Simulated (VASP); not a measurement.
# ScZn (R-3m) in VASP: a series of runs, part 2 of 2

VASP 6.6.1.

## (3) Electric field gradients, PBEsol (equal xy, yz and zx shear strains of -1 %)

INCAR

```
ALGO = Normal
EDIFF = 1E-8
ENCUT = 520
GGA = PS
ISIF = 2
ISMEAR = -1
LASPH = T
LCHARG = F
LEFG = T
LREAL = F
LWAVE = F
NBANDS = 18
NELM = 80
PREC = Accurate
SIGMA = 0.03
```

KPOINTS

```
k-points
0
Gamma
  10 10 10
```

POSCAR

```
ScZn
1.0
    3.3500000000     -0.0167500000     -0.0167500000
   -0.0167500000      3.3500000000     -0.0167500000
   -0.0167500000     -0.0167500000      3.3500000000
Sc Zn
1 1
Direct
    0.0000000000      0.0000000000      0.0000000000
    0.5000000000      0.5000000000      0.5000000000
```

Potentials or basis: VASP PAW PBE potentials, release 64 (Sc_sv, Zn).

Run with:

```
$ cat potpaw_PBE.64/Sc_sv/POTCAR potpaw_PBE.64/Zn/POTCAR > POTCAR
$ mpirun -np 1 vasp_std > vasp.out
```

OUTCAR:

```text
EDIFF = 1E-8
   ENCUT = 520
   GGA = PS
   ISIF = 2
   ISMEAR = -1
   LASPH = T
   LREAL = F
   NELM = 80
   PREC = Accurate

 ion  position               nearest neighbor table
   1  0.000  0.000  0.000-   2 2.87   2 2.87   2 2.91   2 2.91   2 2.91   2 2.91   2 2.91   2 2.91

   2  0.500  0.500  0.500-   1 2.87   1 2.87   1 2.91   1 2.91   1 2.91   1 2.91   1 2.91   1 2.91

  LATTYP: Found a trigonal (rhomboedric) cell.
 ALAT       =     3.3500837490
 COS(alpha) =    -0.0099745013

  Lattice vectors:

 A1 = (   3.3500000000,  -0.0167500000,  -0.0167500000)
[... 717 lines left out ...]
  ---------------------------------------------------
  free  energy   TOTEN  =        -8.9454962406 eV

  energy  without entropy=       -8.9394040062  energy(sigma->0) =       -8.94245012

 Electric field gradients (V/A^2)
---------------------------------------------------------------------
 ion       V_xx      V_yy      V_zz      V_xy      V_xz      V_yz
---------------------------------------------------------------------
   1       0.000    -0.000     0.000    -0.956    -0.956    -0.956
   2      -0.000    -0.000     0.000    -0.139    -0.139    -0.139
---------------------------------------------------------------------

 Electric field gradients after diagonalization (V/A^2)
 (convention: |V_zz| > |V_xx| > |V_yy|)
----------------------------------------------------------------------
 ion       V_xx      V_yy      V_zz     asymmetry (V_yy - V_xx)/ V_zz
----------------------------------------------------------------------
   1       0.956     0.956    -1.911       0.000
   2       0.139     0.139    -0.278       0.000
----------------------------------------------------------------------

           NMR quadrupolar parameters

 Cq : quadrupolar parameter    Cq=e*Q*V_zz/h
 eta: asymmetry parameters     (V_yy - V_xx)/ V_zz
 Q  : nuclear electric quadrupole moment in mb (millibarn)
----------------------------------------------------------------------
 ion       Cq(MHz)       eta       Q (mb)
----------------------------------------------------------------------
   1      -0.005       0.000       1.000
   2      -0.001       0.000       1.000
----------------------------------------------------------------------
```

OSZICAR:

```text
N       E                     dE             d eps       ncg     rms          rms(c)
DAV:   1     0.154059574838E+03    0.15406E+03   -0.10730E+04  4232   0.155E+03
DAV:   2    -0.399433308686E+01   -0.15805E+03   -0.15577E+03  4200   0.389E+02
DAV:   3    -0.101067279218E+02   -0.61124E+01   -0.60701E+01  5614   0.938E+01
DAV:   4    -0.101865868728E+02   -0.79859E-01   -0.79723E-01  5450   0.958E+00
DAV:   5    -0.101887218949E+02   -0.21350E-02   -0.21350E-02  5740   0.145E+00    0.704E+00
DAV:   6    -0.903299810436E+01    0.11557E+01   -0.29933E+00  5442   0.225E+01    0.218E+00
DAV:   7    -0.895810631771E+01    0.74892E-01   -0.37343E-01  5528   0.526E+00    0.860E-01
DAV:   8    -0.894922116503E+01    0.88852E-02   -0.28057E-02  5472   0.236E+00    0.562E-01
DAV:   9    -0.894558332504E+01    0.36378E-02   -0.39253E-03  4682   0.786E-01    0.719E-02
DAV:  10    -0.894551700010E+01    0.66325E-04   -0.11171E-03  5466   0.360E-01    0.340E-02
DAV:  11    -0.894549745044E+01    0.19550E-04   -0.16353E-04  5458   0.122E-01    0.751E-03
DAV:  12    -0.894549625197E+01    0.11985E-05   -0.51426E-06  5432   0.284E-02    0.234E-03
DAV:  13    -0.894549626748E+01   -0.15506E-07   -0.84230E-07  5600   0.916E-03    0.107E-03
DAV:  14    -0.894549623959E+01    0.27888E-07   -0.59526E-08  4370   0.340E-03    0.140E-04
DAV:  15    -0.894549624063E+01   -0.10377E-08   -0.13963E-09  2286   0.428E-04
   1 F= -.89454962E+01 E0= -.89424501E+01  d E =-.609223E-02
```

Run time: 85 s. Hardware: 1 thread of Intel Xeon 6975P-C, shared host; peak memory 0.22 GiB.

Results:

* Free energy: -8.9455 eV
* Pressure: -3.1 GPa

Stress tensor (GPa, compression positive):
```
-3.11  0.70  0.70
 0.70 -3.11  0.70
 0.70  0.70 -3.11
```

Electric field gradients, principal values (V/Å²):
| atom | least | middle | greatest (by size) |
| --- | --- | --- | --- |
| 1 Sc | 0.956 | 0.956 | -1.911 |
| 2 Zn | 0.139 | 0.139 | -0.278 |

Caveat: the cell differs from its parent crystal (equal xy, yz and zx shear strains of -1 %); without QUAD_EFG the Cq values of the log hold for a quadrupole moment of 1 mb, not for the nuclei; the PAW data sets were made with another functional, which shifts forces and pressure a little.

## (4) Electric field gradients, PBEsol (equal xy, yz and zx shear strains of +1 %)

INCAR

```
PREC = Accurate
ENCUT = 520
EDIFF = 1E-8
ISMEAR = -1
SIGMA = 0.03
LREAL = F
LASPH = T
NELM = 80
ALGO = Normal
ISIF = 2
LWAVE = F
LCHARG = F
GGA = PS
LEFG = T
NBANDS = 18
```

KPOINTS

```
regular mesh
0
Gamma
  10 10 10
```

POSCAR

```
ScZn
1.0
    3.3500000000      0.0167500000      0.0167500000
    0.0167500000      3.3500000000      0.0167500000
    0.0167500000      0.0167500000      3.3500000000
Sc Zn
1 1
Direct
    0.0000000000      0.0000000000      0.0000000000
    0.5000000000      0.5000000000      0.5000000000
```

Potentials or basis: VASP PAW PBE potentials, release 64 (Sc_sv, Zn).

Run with:

```
$ cat potpaw_PBE.64/Sc_sv/POTCAR potpaw_PBE.64/Zn/POTCAR > POTCAR
$ mpirun -np 1 vasp_std > vasp.out
```

OUTCAR:

```text
PREC = Accurate
   ENCUT = 520
   EDIFF = 1E-8
   ISMEAR = -1
   LREAL = F
   LASPH = T
   NELM = 80
   ISIF = 2
   GGA = PS

 ion  position               nearest neighbor table
   1  0.000  0.000  0.000-   2 2.89   2 2.89   2 2.89   2 2.89   2 2.89   2 2.89   2 2.93   2 2.93

   2  0.500  0.500  0.500-   1 2.89   1 2.89   1 2.89   1 2.89   1 2.89   1 2.89   1 2.93   1 2.93

  LATTYP: Found a trigonal (rhomboedric) cell.
 ALAT       =     3.3500837490
 COS(alpha) =     0.0100244988

  Lattice vectors:

 A1 = (   3.3500000000,   0.0167500000,   0.0167500000)
 A2 = (   0.0167500000,   3.3500000000,   0.0167500000)
 A3 = (   0.0167500000,   0.0167500000,   3.3500000000)

Analysis of symmetry for initial positions (statically):
=====================================================================
 Subroutine PRICEL returns:
 Original cell was already a primitive cell.

 Routine SETGRP: Setting up the symmetry group for a
 trigonal (rhombohedral) supercell.

[... 694 lines left out ...]
     3.350000000  0.016750000  0.016750000     0.298522315 -0.001485186 -0.001485186
     0.016750000  3.350000000  0.016750000    -0.001485186  0.298522315 -0.001485186
     0.016750000  0.016750000  3.350000000    -0.001485186 -0.001485186  0.298522315

 POSITION                                       TOTAL-FORCE (eV/Angst)
 -----------------------------------------------------------------------------------
      0.00000      0.00000      0.00000         0.000000      0.000000      0.000000
      1.69175      1.69175      1.69175        -0.000000     -0.000000      0.000000
 -----------------------------------------------------------------------------------
    total drift:                                0.000000      0.000000      0.000000

  FREE ENERGIE OF THE ION-ELECTRON SYSTEM (eV)
  ---------------------------------------------------
  free  energy   TOTEN  =        -8.9455963041 eV

  energy  without entropy=       -8.9395090314  energy(sigma->0) =       -8.94255267

 Electric field gradients (V/A^2)
---------------------------------------------------------------------
 ion       V_xx      V_yy      V_zz      V_xy      V_xz      V_yz
---------------------------------------------------------------------
   1      -0.000    -0.000     0.000     0.990     0.990     0.990
   2      -0.000     0.000     0.000     0.260     0.260     0.260
---------------------------------------------------------------------

 Electric field gradients after diagonalization (V/A^2)
 (convention: |V_zz| > |V_xx| > |V_yy|)
----------------------------------------------------------------------
 ion       V_xx      V_yy      V_zz     asymmetry (V_yy - V_xx)/ V_zz
----------------------------------------------------------------------
   1      -0.990    -0.990     1.980       0.000
   2      -0.260    -0.260     0.519       0.000
----------------------------------------------------------------------

           NMR quadrupolar parameters

 Cq : quadrupolar parameter    Cq=e*Q*V_zz/h
 eta: asymmetry parameters     (V_yy - V_xx)/ V_zz
 Q  : nuclear electric quadrupole moment in mb (millibarn)
----------------------------------------------------------------------
 ion       Cq(MHz)       eta       Q (mb)
----------------------------------------------------------------------
   1       0.005       0.000       1.000
   2       0.001       0.000       1.000
----------------------------------------------------------------------
```

OSZICAR:

```text
N       E                     dE             d eps       ncg     rms          rms(c)
DAV:   1     0.153807227646E+03    0.15381E+03   -0.10778E+04  4200   0.155E+03
DAV:   2    -0.412350265727E+01   -0.15793E+03   -0.15576E+03  4184   0.390E+02
DAV:   3    -0.101113548860E+02   -0.59879E+01   -0.59357E+01  5710   0.925E+01
DAV:   4    -0.101868965908E+02   -0.75542E-01   -0.75454E-01  5526   0.922E+00
DAV:   5    -0.101888269559E+02   -0.19304E-02   -0.19303E-02  5624   0.137E+00    0.704E+00
DAV:   6    -0.903306352256E+01    0.11558E+01   -0.29997E+00  5442   0.225E+01    0.218E+00
DAV:   7    -0.895820645511E+01    0.74857E-01   -0.37393E-01  5526   0.525E+00    0.860E-01
DAV:   8    -0.894932250492E+01    0.88840E-02   -0.28081E-02  5464   0.236E+00    0.562E-01
DAV:   9    -0.894568238546E+01    0.36401E-02   -0.39264E-03  4668   0.786E-01    0.717E-02
DAV:  10    -0.894561682225E+01    0.65563E-04   -0.11088E-03  5472   0.358E-01    0.338E-02
DAV:  11    -0.894559751187E+01    0.19310E-04   -0.16207E-04  5448   0.121E-01    0.748E-03
DAV:  12    -0.894559631625E+01    0.11956E-05   -0.51554E-06  5422   0.285E-02    0.234E-03
DAV:  13    -0.894559633135E+01   -0.15105E-07   -0.83014E-07  5614   0.913E-03    0.107E-03
DAV:  14    -0.894559630365E+01    0.27705E-07   -0.59429E-08  4374   0.340E-03    0.139E-04
DAV:  15    -0.894559630409E+01   -0.44020E-09   -0.13909E-09  2288   0.425E-04
   1 F= -.89455963E+01 E0= -.89425527E+01  d E =-.608727E-02
```

stdout:

```text
POSCAR found type information on POSCAR ScZn
 POSCAR found :  2 types and       2 ions
 scaLAPACK will be used
 -----------------------------------------------------------------------------
|                                                                             |
|                                                                             |
|     You enforced a specific xc type in the INCAR file but a different       |
|     I HOPE YOU KNOW WHAT YOU ARE DOING!                                     |
|                                                                             |
 -----------------------------------------------------------------------------

 LDA part: xc-table for (Slater+PW92), standard interpolation
 POSCAR, INCAR and KPOINTS ok, starting setup
 FFT: planning ... GRIDC
 FFT: planning ... GRID_SOFT
 FFT: planning ... GRID
 WAVECAR not read
 entering main loop
ion   1

ion   2
```

Run time: 76 s. Hardware: 1 thread of Intel Xeon 6975P-C, shared host; peak memory 0.22 GiB.

What came out:

- Free energy: -8.9456 eV
- Pressure: -3.1 GPa

Stress tensor (GPa, compression positive):
```
-3.11 -0.66 -0.66
-0.66 -3.11 -0.66
-0.66 -0.66 -3.11
```

Levels at points of the mesh, in eV from the Fermi level:
| k point | band 8 | band 9 | band 10 | band 11 | band 12 | band 13 | band 14 | band 15 | band 16 | band 17 |
| --- | --- | --- | --- | --- | --- | --- | --- | --- | --- | --- |
| (0.00, 0.00, 0.00) | -6.85 | -6.85 | -6.83 | 0.07 | 0.07 | 2.89 | 2.89 | 2.90 | 5.38 | 5.38 |
| (0.50, 0.00, 0.00) | -6.91 | -6.82 | -4.42 | -3.62 | 0.35 | 1.17 | 1.23 | 2.92 | 3.87 | 9.70 |
| (0.50, 0.50, 0.00) | -6.96 | -6.67 | -3.55 | -0.65 | -0.55 | 0.22 | 2.09 | 2.10 | 3.61 | 5.23 |
| (0.50, 0.50, 0.50) | -6.67 | -6.67 | -1.71 | -1.66 | -1.66 | 0.75 | 3.67 | 3.67 | 4.83 | 5.02 |

Electric field gradients, principal values (V/Å²):
| atom | least | middle | greatest (by size) |
| --- | --- | --- | --- |
| 1 Sc | -0.990 | -0.990 | 1.980 |
| 2 Zn | -0.260 | -0.260 | 0.519 |

Caveat: the cell differs from its parent crystal (equal xy, yz and zx shear strains of +1 %); without QUAD_EFG the Cq values of the log hold for a quadrupole moment of 1 mb, not for the nuclei; the PAW data sets were made with another functional, which shifts forces and pressure a little.

## (5) Overview

```tsv
cell	gap on the mesh (eV)	pressure (GPa)
a = 3.350 Å, angles 91.1°, 2 atoms	none	-3.0
a = 3.350 Å, angles 90.6°, 2 atoms	none	-3.1
a = 3.350 Å, angles 89.4°, 2 atoms	none	-3.1
```

Alike in all rows: task electric field gradients; level PBEsol; potentials or basis VASP PAW PBE potentials, release 64 (Sc_sv, Zn); no spin polarisation; k mesh 10 × 10 × 10; cutoff (eV) 520; smearing fermi-dirac 0.03 eV.

Caveats: the PAW data sets were made with another functional, which shifts forces and pressure a little.

Absolute energies hang on the potentials; compare differences alone.
